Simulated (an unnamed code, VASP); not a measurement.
# Cross-check of Ca4V8O23 (V_O hop (2.7 A)) between VASP and the unnamed code, part 2 of 3

Aim: how closely do two programs agree when they are given the same cell, functional and k mesh? The unnamed-code run is a path of several images between two structures; VASP solves one of them, and the two are compared there.

VASP 6.6.1 and the unnamed code.

So far: The structure; the unnamed code: path of images, PBEsol.

### 3. VASP: single point, PBEsol, pair 1

Level of this step: PBEsol, no spin polarisation; plane waves and PAW (Ca_sv, V_sv, O) (VASP).

The same cell, functional and mesh now go to VASP, with its own data sets.

Lines of VASP's logs that name or quote its potential files are left out.

INCAR

```
SYSTEM = Ca4V8O23
PREC = Accurate
ENCUT = 520
EDIFF = 1E-06
NELM = 120
ISMEAR = 0
SIGMA = 0.01
LREAL = Auto
ALGO = Normal
GGA = PS
NELECT = 280
NBANDS = 164
LASPH = .TRUE.
LORBIT = 11
LWAVE = .FALSE.
LCHARG = .FALSE.
ISIF = 2
GGA_COMPAT = .FALSE.
EFERMI = MIDGAP
```

POSCAR

```
Ca4V8O23
1.0
   -1.6434436604      3.6165548525      6.9751949428
    8.7619540585      0.0000000000      7.1928541294
   10.4053977190      3.6165548525      0.2176591865
Ca V O
4 8 23
Direct
    0.9821500970      0.0050332777      0.0170170662
    0.9998193459      0.9892200594      0.4907334239
    0.5084058427      0.4806132418      0.9993898565
    0.4991790598      0.5222654060      0.4999461153
    0.2112671131      0.4729687482      0.2707236408
    0.2139712457      0.4564442291      0.7851912576
    0.7144416783      0.9504729085      0.2847067233
    0.7284351516      0.9558062077      0.7877920933
    0.2799798011      0.0458148343      0.2175506038
    0.2709198441      0.0263129372      0.7282263454
    0.7982365697      0.5500194635      0.2008532126
    0.7816112229      0.5441713586      0.7191800609
    0.4230328000      0.1800098189      0.0782755097
    0.9508126486      0.6816194313      0.0483061668
    0.9208802641      0.6821750829      0.5761198426
    0.1136736722      0.3132362780      0.4390860900
    0.0730345770      0.3216337049      0.9261188017
    0.5726110284      0.8138407311      0.4265511985
    0.5600820222      0.8668197012      0.8854027591
    0.2606000379      0.5877774488      0.2897212157
    0.2465921903      0.6151811399      0.7525949221
    0.7615009493      0.1107689383      0.2376220137
    0.7094009759      0.1389997111      0.7383848904
    0.3795265122      0.3805953843      0.2352876108
    0.3188888088      0.4234999844      0.6802781187
    0.8095969374      0.8981666068      0.1895401274
    0.7640276261      0.9960777613      0.6196721114
    0.2348730844      0.8925563494      0.2502344479
    0.2456000065      0.8730347376      0.7535016655
    0.7732188923      0.3981293348      0.2259737503
    0.7489481973      0.3785093771      0.7642341608
    0.1821290771      0.0839992837      0.3216661298
    0.1606844224      0.0439162221      0.8386177166
    0.6891808696      0.5699836353      0.3098143475
    0.6774860958      0.5885588043      0.8170699722
```

KPOINTS

```
Automatic mesh
0
Gamma
1 1 1
0 0 0
```

Potentials, in the order of the species: Ca_sv, V_sv and O (PBE family, release 64).

Started as:

```sh
> mpirun -np 4 vasp_gam
```

Numbers of over 12 decimals in the logs are rounded to 6 here.

What it wrote:

```text
[banner, memory and clock lines left out]
running    4 mpi-ranks, on    1 nodes
[...]
|                                                                             |
|               ----> ADVICE to this user running VASP <----                  |
|                                                                             |
|     You enforced a specific xc type in the INCAR file but a different       |
|     [... a line on the potential file left out ...]
|     I HOPE YOU KNOW WHAT YOU ARE DOING!                                     |
|                                                                             |

 LDA part: xc-table for (Slater+PW92), standard interpolation
 POSCAR, INCAR and KPOINTS ok, starting setup
[...]
entering main loop
       N       E                     dE             d eps       ncg     rms          rms(c)
DAV:   1     0.488512741207E+04    0.48851E+04   -0.17136E+05   328   0.185E+03
DAV:   2     0.390867205522E+03   -0.44943E+04   -0.43885E+04   360   0.585E+02
DAV:   3    -0.352236139546E+03   -0.74310E+03   -0.73371E+03   412   0.229E+02
DAV:   4    -0.389510615429E+03   -0.37274E+02   -0.37177E+02   384   0.520E+01
DAV:   5    -0.391181422268E+03   -0.16708E+01   -0.16695E+01   600   0.976E+00BRMIX: very serious problems
 the old and the new charge density differ
 old charge density:   282.00000 new  280.00000
    0.141E+02
DAV:   6    -0.349925158803E+03    0.41256E+02   -0.11592E+03   460   0.108E+02    0.855E+01
DAV:   7    -0.342136221806E+03    0.77889E+01   -0.12253E+03   428   0.128E+02    0.752E+01
DAV:   8    -0.316519963643E+03    0.25616E+02   -0.11632E+02   400   0.349E+01    0.372E+01
DAV:   9    -0.301860843070E+03    0.14659E+02   -0.37185E+01   456   0.213E+01    0.110E+01
[...]
DAV:  23    -0.300736180771E+03    0.47530E-05   -0.31665E-05   448   0.210E-02    0.931E-03
DAV:  24    -0.300736182102E+03   -0.13305E-05   -0.66373E-06   376   0.108E-02    0.889E-03
DAV:  25    -0.300736182757E+03   -0.65556E-06   -0.17061E-06   256   0.635E-03
   1 F= -.30073618E+03 E0= -.30073618E+03  d E =0.000000E+00
```

OUTCAR, selected parts (step 3):

```text
  Total      -11.7239115    -14.6717657    -13.4827350     -0.0037868      0.0017243      0.3775970
  in kB      -35.6047428    -44.5571810    -40.9461734     -0.0115002      0.0052365      1.1467371
  external PRESSURE =     -40.3693657 kB  Pullay stress =       0.0000000 kB

 POSITION                                       TOTAL-FORCE (eV/Angst)
 -----------------------------------------------------------------------------------
     -1.39294      3.61354      6.89060        -0.026909     -0.000295     -0.005183
     12.13063      5.39067     14.19606         0.027629     -0.010176     -0.004495
     13.77462      5.45303      7.22074         0.027892      0.009084     -0.005172
      8.95783      3.61339      7.34727        -0.025147     -0.000381      0.009734
      6.61391      1.74315      4.93455         0.137651     -0.074502     -0.246636
     11.81792      3.61353      4.94653         0.183451     -0.000156     -0.171485
     10.11634      3.61348     11.88195         0.206453      0.000004     -0.145115
     15.37488      5.48352     12.12742         0.133008      0.075839     -0.246137
      2.20500      1.79935      2.32981        -0.189563      0.001406      0.161471
      7.36280      3.61347      2.23749        -0.167220      0.003257      0.302279
      5.59735      3.61326      9.56778        -0.167430     -0.000275      0.352183
     10.96683      5.42769      9.52257        -0.186844     -0.001938      0.160667
      1.69650      1.81301      4.26256        -0.000313     -0.007437      0.015112
      4.91236      3.61337     11.54541        -0.009594      0.001321      0.018692
[...]
-----------------------------------------------------------------------------------
    total drift:                               -0.023040      0.009353     -0.020645

  FREE ENERGIE OF THE ION-ELECTRON SYSTEM (eV)
  ---------------------------------------------------
  free  energy   TOTEN  =      -300.7361827573 eV

  energy  without entropy=     -300.7361827573  energy(sigma->0) =     -300.73618276

[... 3 further parts left out ...]
[key lines of the parts left out:]
E-fermi :   1.1427
```

This run has no spin polarisation, so a moment on V, if there is one, isn't seen. The cell is charged against a uniform background.

The run ends at a pressure of -4.04 GPa, with forces up to 0.39 eV/Å.

### 4. Side by side

Known differences besides the potentials themselves: fixed occupations in the unnamed code, narrow Gaussian smearing in VASP; the cutoff is 420 eV in the unnamed code and 520 eV in VASP (PREC = Accurate, projectors in real space); the unnamed code makes its cores anew for this functional, VASP keeps those of its PBE data sets. Total energies have different zeros and are not compared.

Forces on 7 of the 35 atoms, those with the largest forces and the largest differences (eV/Å; atoms numbered as in POSCAR):

| atom | unnamed code x, y, z | VASP x, y, z |
| --- | --- | --- |
| V10 | -0.003, 0.000, 0.002 | -0.167, 0.003, 0.302 |
| V11 | -0.003, 0.000, 0.006 | -0.167, 0.000, 0.352 |
| O24 | 0.002, -0.001, 0.001 | -0.305, 0.098, 0.107 |
| O25 | -0.004, 0.000, -0.001 | -0.286, -0.001, 0.077 |
| O27 | 0.002, 0.000, 0.002 | -0.302, -0.097, 0.106 |
| O33 | 0.001, 0.000, 0.000 | 0.307, 0.001, -0.123 |
| O34 | 0.001, 0.000, -0.004 | 0.348, -0.002, -0.147 |

The forces differ by 129 meV/Å r.m.s., where the r.m.s. force is 0.002 eV/Å in the unnamed code and 0.130 eV/Å in VASP: the atoms lie near their places of rest in the unnamed code, so a percentage would say little (all taken over all components). The cell carries a charge of +2 e against a uniform background, so its pressure also hangs on how the neutralising background is counted, and in a defect's cell a gap may be the spacing between its levels.

### 5. The unnamed code: path of images, PBEsol

A single point takes one fixed geometry, so differences don't come from the geometry; what else differs is listed under the comparison.

The unnamed-code run is a path of several images between two structures; VASP solves one of them, and the two are compared there.

This is the run of step 2 again, met here at its other cell.

### 6. VASP: single point, PBEsol, pair 2

The same cell, functional and mesh now go to VASP, with its own data sets.

INCAR is that of step 3.

POSCAR

```
Ca4V8O23
1.0
   -1.6434436604      3.6165548525      6.9751949428
    8.7619540585      0.0000000000      7.1928541294
   10.4053977190      3.6165548525      0.2176591865
Ca V O
4 8 23
Direct
    0.9838630136      0.0058367543      0.0192305382
    0.0018476925      0.9863899376      0.4898583848
    0.5061513253      0.4809994443      0.0016493510
    0.4975619393      0.5205288200      0.4992190158
    0.2051847450      0.4784264441      0.2714141372
    0.2150105549      0.4551369617      0.7853456259
    0.7143079365      0.9508286460      0.2843258870
    0.7261627749      0.9502982035      0.7821021962
    0.2803469511      0.0461957420      0.2183511397
    0.2677310340      0.0260733300      0.7276292320
    0.7954198847      0.5502678393      0.2003634359
    0.7820761080      0.5432685614      0.7192720593
    0.4227596776      0.1798403304      0.0785796008
    0.9463797095      0.6839490894      0.0487643286
    0.9221814859      0.6817393460      0.5757794800
    0.1097839947      0.3158136506      0.4399571488
    0.0734129875      0.3203860230      0.9261781005
    0.5726491493      0.8156963758      0.4273768830
    0.5583550530      0.8614736038      0.8835771761
    0.2470915642      0.6001608548      0.2846086528
    0.2507486620      0.6122214830      0.7532665260
    0.7597967158      0.1129197715      0.2350755167
    0.6944761024      0.1472792409      0.7149190839
    0.3793761675      0.3832997890      0.2411605287
    0.3207761309      0.4191257948      0.6827474290
    0.8073584290      0.9007794468      0.1868582071
    0.7737613631      0.9719457058      0.6275084107
    0.2358354612      0.8903698306      0.2550012805
    0.2386952222      0.8760311823      0.7499788463
    0.7740008650      0.3935653922      0.2309970262
    0.7489452996      0.3804827531      0.7591850130
    0.1818341716      0.0882619133      0.3195598550
    0.1618478585      0.0397806144      0.8421720301
    0.6825890493      0.5757958575      0.3044746468
    0.6785174502      0.5826737455      0.8207154444
```

KPOINTS is that of step 3.

Started as:

```sh
> mpirun -np 4 vasp_gam
```

What it wrote:

```text
[banner, memory and clock lines left out]
running    4 mpi-ranks, on    1 nodes
[...]
[... a notice as in an earlier step ...]

 LDA part: xc-table for (Slater+PW92), standard interpolation
 POSCAR, INCAR and KPOINTS ok, starting setup
[...]
entering main loop
       N       E                     dE             d eps       ncg     rms          rms(c)
DAV:   1     0.487306801303E+04    0.48731E+04   -0.17148E+05   328   0.185E+03
DAV:   2     0.395010717894E+03   -0.44781E+04   -0.43697E+04   360   0.584E+02
DAV:   3    -0.347573921543E+03   -0.74258E+03   -0.73073E+03   404   0.226E+02
DAV:   4    -0.389359269295E+03   -0.41785E+02   -0.41647E+02   384   0.544E+01
DAV:   5    -0.391135996497E+03   -0.17767E+01   -0.17754E+01   584   0.103E+01BRMIX: very serious problems
 the old and the new charge density differ
 old charge density:   282.00000 new  280.00000
    0.141E+02
DAV:   6    -0.349363977938E+03    0.41772E+02   -0.11651E+03   452   0.108E+02    0.850E+01
DAV:   7    -0.341598691109E+03    0.77653E+01   -0.12132E+03   428   0.127E+02    0.750E+01
DAV:   8    -0.316087561206E+03    0.25511E+02   -0.11560E+02   408   0.348E+01    0.368E+01
DAV:   9    -0.301751814059E+03    0.14336E+02   -0.37083E+01   448   0.212E+01    0.107E+01
[...]
DAV:  23    -0.300725258090E+03    0.44429E-05   -0.21355E-05   448   0.186E-02    0.102E-02
DAV:  24    -0.300725259253E+03   -0.11637E-05   -0.78280E-06   368   0.104E-02    0.839E-03
DAV:  25    -0.300725259445E+03   -0.19116E-06   -0.16941E-06   216   0.588E-03
   1 F= -.30072526E+03 E0= -.30072526E+03  d E =0.000000E+00
```

Hardware: 4 MPI ranks of Intel Xeon Platinum 8259CL at 2.50GHz (Skylake/Cascade Lake), shared host.

From OUTCAR (step 6):

```text
  Total      -11.7994411    -14.7921797    -13.5773095     -0.2128215      0.1280302      0.4383851
  in kB      -35.8341212    -44.9228702    -41.2333900     -0.6463248      0.3888191      1.3313466
  external PRESSURE =     -40.6634605 kB  Pullay stress =       0.0000000 kB

 POSITION                                       TOTAL-FORCE (eV/Angst)
 -----------------------------------------------------------------------------------
     -1.36568      3.62774      6.90880        -0.038645     -0.006144     -0.013065
     13.73684      1.77828      7.21447         0.027557     -0.014025      0.000940
      3.39983      1.83649      6.99062         0.028029      0.010474     -0.004973
      8.93771      3.60491      7.32334        -0.020230     -0.004504      0.013152
      6.67891      1.72365      4.93153         0.122236     -0.075628     -0.246094
     11.80636      3.61784      4.94441         0.186609     -0.008126     -0.186278
     10.11572      3.61161     11.88350         0.197651      0.004977     -0.143883
     15.27115      5.45472     12.07072         0.150902      0.092131     -0.240306
      2.21606      1.80357      2.33528        -0.205719      0.003603      0.148194
      7.35972      3.59977      2.21339        -0.158396     -0.001987      0.301619
      5.59905      3.60131      9.54982        -0.174149      0.005814      0.342499
     10.95911      5.42971      9.51934        -0.179265     -0.003961      0.166190
      1.69862      1.81312      4.25950        -0.001443     -0.005821      0.011103
      4.94482      3.59899     11.53134        -0.024305      0.000528      0.022368
[...]
-----------------------------------------------------------------------------------
    total drift:                               -0.010008      0.023584     -0.034599

  FREE ENERGIE OF THE ION-ELECTRON SYSTEM (eV)
  ---------------------------------------------------
  free  energy   TOTEN  =      -300.7252594446 eV

  energy  without entropy=     -300.7252594446  energy(sigma->0) =     -300.72525944

[... 2 parts as in an earlier step ...]

[... 1 further part left out ...]
[key lines of the parts left out:]
E-fermi :   1.1445
```

The run ends at a pressure of -4.07 GPa, with forces up to 0.38 eV/Å.

### 7. Side by side

Forces on 7 of the 35 atoms, those with the largest forces and the largest differences (eV/Å; atoms numbered as in POSCAR):

| atom | unnamed code x, y, z | VASP x, y, z |
| --- | --- | --- |
| V8 | 0.016, 0.006, 0.010 | 0.151, 0.092, -0.240 |
| V10 | 0.000, 0.003, 0.004 | -0.158, -0.002, 0.302 |
| V11 | -0.001, 0.002, -0.002 | -0.174, 0.006, 0.342 |
| O24 | -0.004, 0.002, -0.003 | -0.301, 0.108, 0.105 |
| O27 | 0.011, -0.007, 0.010 | -0.297, -0.085, 0.101 |
| O33 | 0.000, 0.000, 0.001 | 0.305, 0.007, -0.122 |
| O34 | -0.003, 0.001, -0.001 | 0.345, -0.007, -0.139 |

The forces differ by 129 meV/Å r.m.s., where the r.m.s. force is 0.006 eV/Å in the unnamed code and 0.130 eV/Å in VASP: the atoms lie near their places of rest in the unnamed code, so a percentage would say little (all taken over all components). The cell carries a charge of +2 e against a uniform background, so its pressure also hangs on how the neutralising background is counted, and in a defect's cell a gap may be the spacing between its levels.

### 8. The unnamed code: path of images, PBEsol

A single point takes one fixed geometry, so differences don't come from the geometry; what else differs is listed under the comparison.

The unnamed-code run is a path of several images between two structures; VASP solves one of them, and the two are compared there.

This is the run of step 2 again, met here at its other cell.

(Continued in part 3 of 3.)

[Lines on the potential files, build, host, timing and source positions are cut from VASP's logs without a mark.]

[Logs are printed without paths, hosts, clocks, repeated set-up lines and the standing remarks that a program may print on its own settings, such as how far it seeks lower states.]

[Hosts, paths, dates, database ids (printed as entryN), source tags and the programs' standing remarks are cut or masked in the printed files.]

[VASP runs that did not converge can be left out without a line of their own.]
